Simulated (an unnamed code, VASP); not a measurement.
# PbI2: VASP beside the unnamed code

One calculation is typed for both programs; each brings its own data sets. How far apart do they land? The cell is taken from a series of runs on this material, whose earlier steps may have relaxed, scaled, displaced or heated it; both programs get it as it stands.

Main program and level: unnamed code; plane waves, with VASP 6.6.1 beside it; PBE.

## (1) Set-up

The cell holds 3 atoms: 1 Pb and 2 I. Its edges and angles: a = 4.668 Å, b = 4.668 Å, c = 18.730 Å, α = 90.0°, β = 90.0°, γ = 120.0°. Vacuum lies along c.

## (2) the unnamed code: single point, PBE

The unnamed code runs on its default PAW (the set named soft_2) files.

A single point takes one fixed geometry, so differences don't come from the geometry; what else differs is listed under the comparison.

input.yaml

```yaml
crystal:
  lattice:
    - [4.6677666308, 0.0, 0.0]
    - [-2.3338833154, 4.0424044812, 0.0]
    - [0.0, 0.0, 18.73]
  atoms:
    - { symbol: Pb, position: [0.3333333333, 0.6666666667, 0.5] }
    - { symbol: I, position: [0.0, 0.0, 0.5995449117] }
    - { symbol: I, position: [0.6666666667, 0.3333333333, 0.4004550883] }
  periodic: [true, true, false]
kpoints:
  mp_grid: { grid: [7, 7, 1] }
scf:
  occupations: { method: fixed }
hamiltonian:
  xc: pbe
  pseudopotentials: { kind: paw }
output:
  optics:
    e_range: [0, 20]
    de: 0.05
    sigma: 0.1
    nscf_kmesh: { grid: [12, 12, 1] }
    bands: { spectra_wanted_up_to: 20 }
```

Command:

```
> dft run input.yaml --threads 4 --pin off --max-ram 8192MiB --backend cpu --events-out ev --progress --plain --runs-dir out
```

Numbers of over 12 decimals in the logs are rounded to 6 here.

What it wrote:

```text
Warning: crystal.periodic: the lattice vector that does not repeat stood 0.000° off the slab's normal, 18.730 Å along it as the deck builds it. The run solves the slab on a vector along the normal, 31.258 Å long, with every atom where it was (on the deck's vector they left 15.00 Å outside them, and the widest stretch free of ions among them is 1.86 Å). A fractional position that the run reports is one of the run's ce [...]
crystal.periodic: the lattice vector that does not repeat stood 0.000° off the slab's normal, 18.730 Å along it as the deck builds it. The run solves the slab on a vector along the normal, 31.258 Å long, with every atom where it was (on the deck's vector they left 15.00 Å outside them, and the widest stretch free of ions among them is 1.86 Å). A fractional position that the run reports is one of the run's cell, which [...]
Engine: dft, x86_64-unknown-linux-gnu
Pseudopotentials: kind: paw
Pseudopotential: Pb, paw, valence charge 14, recommended cutoff 420 eV (normal), Pb.paw
Pseudopotential: I, paw, valence charge 17, recommended cutoff 420 eV (normal), I.paw
Functional definition: PBE
  parameter kappa = 0.804
  parameter beta = 0.066725
  exchange = pbe_x(kappa = kappa, mu = beta*pi^2/3)
  correlation = pbe_c(beta = beta)
Crystal: 3 atoms, lattice volume = 589.805 Å³
Basis set: ecut = 420 eV, 11535 PW (Γ)
Bands: 29, of which v1, the nominal top of the filled ones, is band 24 counted from 1 (23 counted from 0)
Symmetry: 12 space group operations
Space group: P-3m1 (ITA 164), of the structure as read, at distance tolerance 8.4e-5 Å
k-points: 8 of 49
Non-local potential: Pb, projectors of the file, l = 0: 2, l = 1: 2, l = 2: 2, l = 3: 2
Non-local potential: I, projectors of the file, l = 0: 2, l = 1: 2, l = 2: 2, l = 3: 2
PAW form: soft (Blöchl's): semilocal exchange-correlation on the pseudo side does not see the compensation charge
PAW one-centre angular grid: Pb, 590 points (default); XC on 64 Gauss nodes
PAW one-centre angular grid: I, 590 points (default); XC on 64 Gauss nodes
Initial density: superposition of atomic densities (neutral atoms: chi_scale 0, normalization atom), corrected by the library's trained network
Initial wavefunctions: pseudopotential atomic-orbital guess
Functional: x = pbe(κ = 0.804, μ = 0.219515), c = pbe(β = 0.066725)
SCF iter   1: F=—  HF=-26934.242076 eV  |F-HF|=—  |Δ(HF+E_count)|=         —  Δρ=4.39e-4  dr2=4.53e-3  ethr=1.77e-3  ⟨swp⟩=6.2  Hψ=1070  notcnv=0  defer=18
preconditioner: auto → Resta (q_TF=auto, 1.796 Å⁻¹)  ε∞=1.4  [insulator: Δε(μ)=2.511 eV  Ē_g=13.290 eV  n_scr=70 (ndim 8)  ℏωp=8.1 eV  f_vac=0.761  ε∞_Penn≈1.4  vacuum switching on, ρ_ref=1.3e-2 e/Å³]
SCF iter   2: F=—  HF=-26934.239671 eV  |F-HF|=—  |Δ(HF+E_count)|=   2.40e-3  Δρ=2.68e-4  dr2=8.89e-4  ethr=9.43e-6  ⟨swp⟩=5.2  Hψ=710  notcnv=0  defer=22
SCF iter   3: F=—  HF=-26934.239688 eV  |F-HF|=—  |Δ(HF+E_count)|=   1.70e-5  Δρ=1.30e-4  dr2=7.39e-5  ethr=1.85e-6  ⟨swp⟩=3.6  Hψ=443  notcnv=0  defer=23
SCF iter   4: F=—  HF=-26934.239945 eV  |F-HF|=—  |Δ(HF+E_count)|=   2.57e-4  Δρ=4.59e-5  dr2=1.44e-5  ethr=1.54e-7  ⟨swp⟩=2.6  Hψ=451  notcnv=0  defer=23
SCF iter   5: F=—  HF=-26934.239944 eV  |F-HF|=—  |Δ(HF+E_count)|=   1.41e-6  Δρ=1.74e-5  dr2=1.42e-6  ethr=3.00e-8  ⟨swp⟩=2.5  Hψ=421  notcnv=0  defer=22
SCF iter   6: F=—  HF=-26934.240029 eV  |F-HF|=—  |Δ(HF+E_count)|=   8.56e-5  Δρ=3.79e-6  dr2=6.48e-8  ethr=2.96e-9  ⟨swp⟩=2.9  Hψ=461  notcnv=0  defer=21
SCF iter   7: F=—  HF=-26934.240029 eV  |F-HF|=—  |Δ(HF+E_count)|=   3.04e-8  Δρ=8.25e-7  dr2=5.18e-9  ethr=1.35e-10  ⟨swp⟩=3.0  Hψ=483  notcnv=0  defer=21
SCF iter   8: F=—  HF=-26934.240029 eV  |F-HF|=—  |Δ(HF+E_count)|=   3.73e-9  Δρ=3.72e-7  dr2=7.31e-10  ethr=1.08e-11  ⟨swp⟩=2.9  Hψ=385  notcnv=0  defer=21
SCF iter   9: F=—  HF=-26934.240029 eV  |F-HF|=—  |Δ(HF+E_count)|=  4.00e-11  Δρ=1.19e-7  dr2=4.25e-11  ethr=1.52e-12  ⟨swp⟩=2.6  Hψ=433  notcnv=0  defer=21
SCF iter  10: F=-26934.240029 eV  HF=-26934.240029 eV  |F-HF|=7.28e-12  |Δ(HF+E_count)|=  2.55e-11  Δρ=1.11e-8  dr2=8.93e-13  ethr=1.00e-12  ⟨swp⟩=21.9  Hψ=1488  notcnv=0
SCF 1 converged in 10 iterations: F = -26934.240029 eV  dr2 = 8.93e-13
  greatest PAW one-centre occupation: 0.999 electrons in one spin orbital (limit 2), on the I atom at site 2 (counted from 0), in its partial waves of l = 2
NSCF: frozen V_eff on 19 k-points
NSCF: frozen V_eff on 1 k-points
[...]
output.optics: what the bands over the 174 summed would add to eps1, eps2 and the energy-loss function is held between a lower and an upper bound (6 Lanczos steps). eps1, eps2 and their loss function (loss_summed_bands) are given on every row as the summed bands alone make them. Along an axis, on a row where the two bounds hold the loss function to about 1 % of the greater of itself and 0.5 % of |1/eps|, its cell (loss_completed) is given, with the completed eps1 and eps2 that it is formed of (a cell that is left empty reads nan in the table and null in the record). The two bounds hold it so along every axis on all 401 rows up to 20.000 eV. [rest of the remark cut]
SCF converged after 10 iterations
Free energy (F): -26934.240029 eV
Harris-Foulkes:  -26934.240029 eV  (|F-HF|=7.28e-12)
Internal energy: -26934.240029 eV  (E = F + TS)
E sigma→0 (E₀):  -26934.240029 eV
Fermi energy:    -6.471830 eV
--- Per-component energies (eV) ---
  E_band       = -1410.715091
  E_kinetic    = 662.245845
  E_local      = -70791.112188  (includes V_loc(G=0)·N_el)
  E_nonlocal   = 168.060956
  E_hartree    = 35050.408177
  E_xc         = -476.180145
  E_vxc        = -388.267303  (∫ρ·V_xc dr)
  E_paw        = -20034.948233  (= ΣΔE_a)
  E_vpaw       = -1162.458766  (= ΣTr[D̂ρ^β])
  E_aug_tail   = 0.000059  (compensation charges beyond the density's cutoff)
  E_ewald      = 28487.285500
  E_smearing   = -0.000000  (= −TS)
  E_closure    = 0.000000  (closes the sum)
  Σ components = -26934.240029   (vs F -26934.240029, Δ=0.00e0)
--- Band table (eV; the first three rows and the last of 8) ---
  k-point 0: bands = [... 20 lower, -7.1913, -6.9655, -6.9655, -6.8254, -3.9431, -3.0053, -3.0053, -0.6856, ... 1 higher]
  k-point 1: bands = [... 20 lower, -7.4019, -7.2519, -6.9297, -6.5054, -3.5165, -2.9787, -2.8282, -0.3704, ... 1 higher]
  k-point 2: bands = [... 20 lower, -7.7617, -7.1977, -6.9748, -6.6371, -3.2818, -2.5261, -2.3451, -0.2521, ... 1 higher]
  k-point 7: bands = [... 20 lower, -8.2589, -7.3198, -7.1383, -6.5526, -2.5692, -2.4225, -2.0515, 0.5907, ... 1 higher]
```

Run time: 69 s. Hardware: 4 threads of Intel Xeon Platinum 8488C (Sapphire Rapids), shared host; peak memory 2.5 GiB.

In the SCF lines HF is the Harris–Foulkes energy and dr2 the Hartree energy of the density residual, in eV; the loop may stop once dr2 is under the threshold and the program's other checks hold. Hψ counts applications of the Hamiltonian.

## (3) VASP: single point, PBE

The same cell, functional and mesh now go to VASP, with its own data sets.

Lines of VASP's logs that name or quote its potential files are left out.

INCAR

```
SYSTEM = PbI2
PREC     = Accurate       ! precision mode
ENCUT    = 520            ! plane-wave cutoff, eV
EDIFF    = 1E-7           ! SCF threshold, eV
ISMEAR   = 0              ! smearing method
SIGMA    = 0.01           ! smearing width, eV
LREAL    = .FALSE.        ! projectors in reciprocal space
LASPH    = .TRUE.         ! aspherical terms in the spheres
NELM     = 80             ! most SCF steps
ALGO     = Normal         ! electronic algorithm
ISIF     = 2              ! what is computed and relaxed
LWAVE    = .FALSE.        ! write WAVECAR
LCHARG   = .TRUE.         ! write CHGCAR
LDIPOL   = .TRUE.       
IDIPOL   = 3            
DIPOL    = 0.5 0.5 0.500
GGA      = PE             ! functional
LELF     = .TRUE.         ! ELF
LVHAR    = .TRUE.       
LVACPOTAV= .TRUE.       
NBANDS   = 21             ! bands
```

POSCAR

```
PbI2
1.0
    4.6677666308      0.0000000000      0.0000000000
   -2.3338833154      4.0424044812      0.0000000000
    0.0000000000      0.0000000000     18.7300000000
Pb I
1 2
Direct
    0.3333333333      0.6666666667      0.5000000000
    0.0000000000      0.0000000000      0.5995449117
    0.6666666667      0.3333333333      0.4004550883
```

KPOINTS

```
regular mesh
0
G
  7 7 1
  0 0 0
```

PAW data sets: Pb_d and I (PBE family, release 64).

Command:

```
> mpirun -np 1 vasp_std > vasp.out
```

What it wrote:

```text
[banner, memory and clock lines left out]
POSCAR found type information on POSCAR PbI
 POSCAR found :  2 types and       3 ions
 LDA part: xc-table for (Slater+PW92), standard interpolation
 POSCAR, INCAR and KPOINTS ok, starting setup
 FFT: planning ... GRIDC
 FFT: planning ... GRID_SOFT
 FFT: planning ... GRID
 WAVECAR not read
 entering main loop
N       E                     dE             d eps       ncg     rms          rms(c)
DAV:   1     0.231706176383E+03    0.23171E+03   -0.10116E+04   352   0.983E+02
DAV:   2     0.168210978355E+02   -0.21489E+03   -0.21016E+03   459   0.245E+02
DAV:   3    -0.788463342207E+01   -0.24706E+02   -0.24578E+02   415   0.946E+01
DAV:   4    -0.883238712662E+01   -0.94775E+00   -0.94732E+00   497   0.273E+01
DAV:   5    -0.884317164118E+01   -0.10785E-01   -0.10784E-01   479   0.234E+00    0.313E+00
DAV:   6    -0.861629338616E+01    0.22688E+00   -0.55437E-01   444   0.442E+00    0.212E+00
DAV:   7    -0.861194144615E+01    0.43519E-02   -0.26089E-01   447   0.227E+00    0.939E-01
DAV:   8    -0.861191191477E+01    0.29531E-04   -0.37884E-02   366   0.148E+00    0.282E-01
DAV:   9    -0.861216477310E+01   -0.25286E-03   -0.32495E-03   406   0.396E-01    0.117E-01
DAV:  10    -0.861240931182E+01   -0.24454E-03   -0.49468E-04   376   0.170E-01    0.331E-02
DAV:  11    -0.861252240787E+01   -0.11310E-03   -0.54528E-05   447   0.411E-02    0.168E-02
DAV:  12    -0.861259911182E+01   -0.76704E-04   -0.19845E-05   399   0.227E-02    0.366E-03
DAV:  13    -0.861262552729E+01   -0.26415E-04   -0.17779E-06   433   0.629E-03    0.189E-03
DAV:  14    -0.861268236523E+01   -0.56838E-04   -0.51658E-06   381   0.856E-03    0.127E-03
DAV:  15    -0.861270677231E+01   -0.24407E-04   -0.17039E-06   340   0.443E-03    0.704E-04
DAV:  16    -0.861271883797E+01   -0.12066E-04   -0.74417E-07   312   0.228E-03    0.407E-04
DAV:  17    -0.861272046692E+01   -0.16290E-05   -0.62111E-08   366   0.115E-03    0.105E-04
DAV:  18    -0.861272107700E+01   -0.61008E-06   -0.20653E-08   317   0.500E-04    0.161E-04
DAV:  19    -0.861272124053E+01   -0.16352E-06   -0.65017E-09   332   0.349E-04    0.344E-05
DAV:  20    -0.861272125805E+01   -0.17522E-07   -0.23912E-10   238   0.121E-04
   1 F= -.86127213E+01 E0= -.86127213E+01  d E =-.178853E-18
[... lines that VASP prints between these steps are left out, but for these:]
|                                                                             |
|           W    W    AA    RRRRR   N    N  II  N    N   GGGG   !!!           |
|           W    W   A  A   R    R  NN   N  II  NN   N  G    G  !!!           |
|           W    W  A    A  R    R  N N  N  II  N N  N  G       !!!           |
|           W WW W  AAAAAA  RRRRR   N  N N  II  N  N N  G  GGG   !            |
|           WW  WW  A    A  R   R   N   NN  II  N   NN  G    G                |
|           W    W  A    A  R    R  N    N  II  N    N   GGGG   !!!           |
|                                                                             |
|     Did not find any points to average over, which means that no vacuum     |
|     field-free region was found. Please increase the size of  your cell     |
|     in the dimension of the dipole correction to obtain accurate            |
|     workfunction values.                                                    |
|                                                                             |
```

[end of part 1 of 2]

[Lines on the potential files, build, host, timing and source positions are cut from VASP's logs without a mark.]

[Logs are printed without paths, hosts, clocks, repeated set-up lines and the standing remarks that a program may print on its own settings, such as how far it seeks lower states.]

[Hosts, paths, dates, database ids (printed as entryN), source tags and the programs' standing remarks are cut or masked in the printed files.]

[VASP runs that did not converge can be left out without a line of their own.]
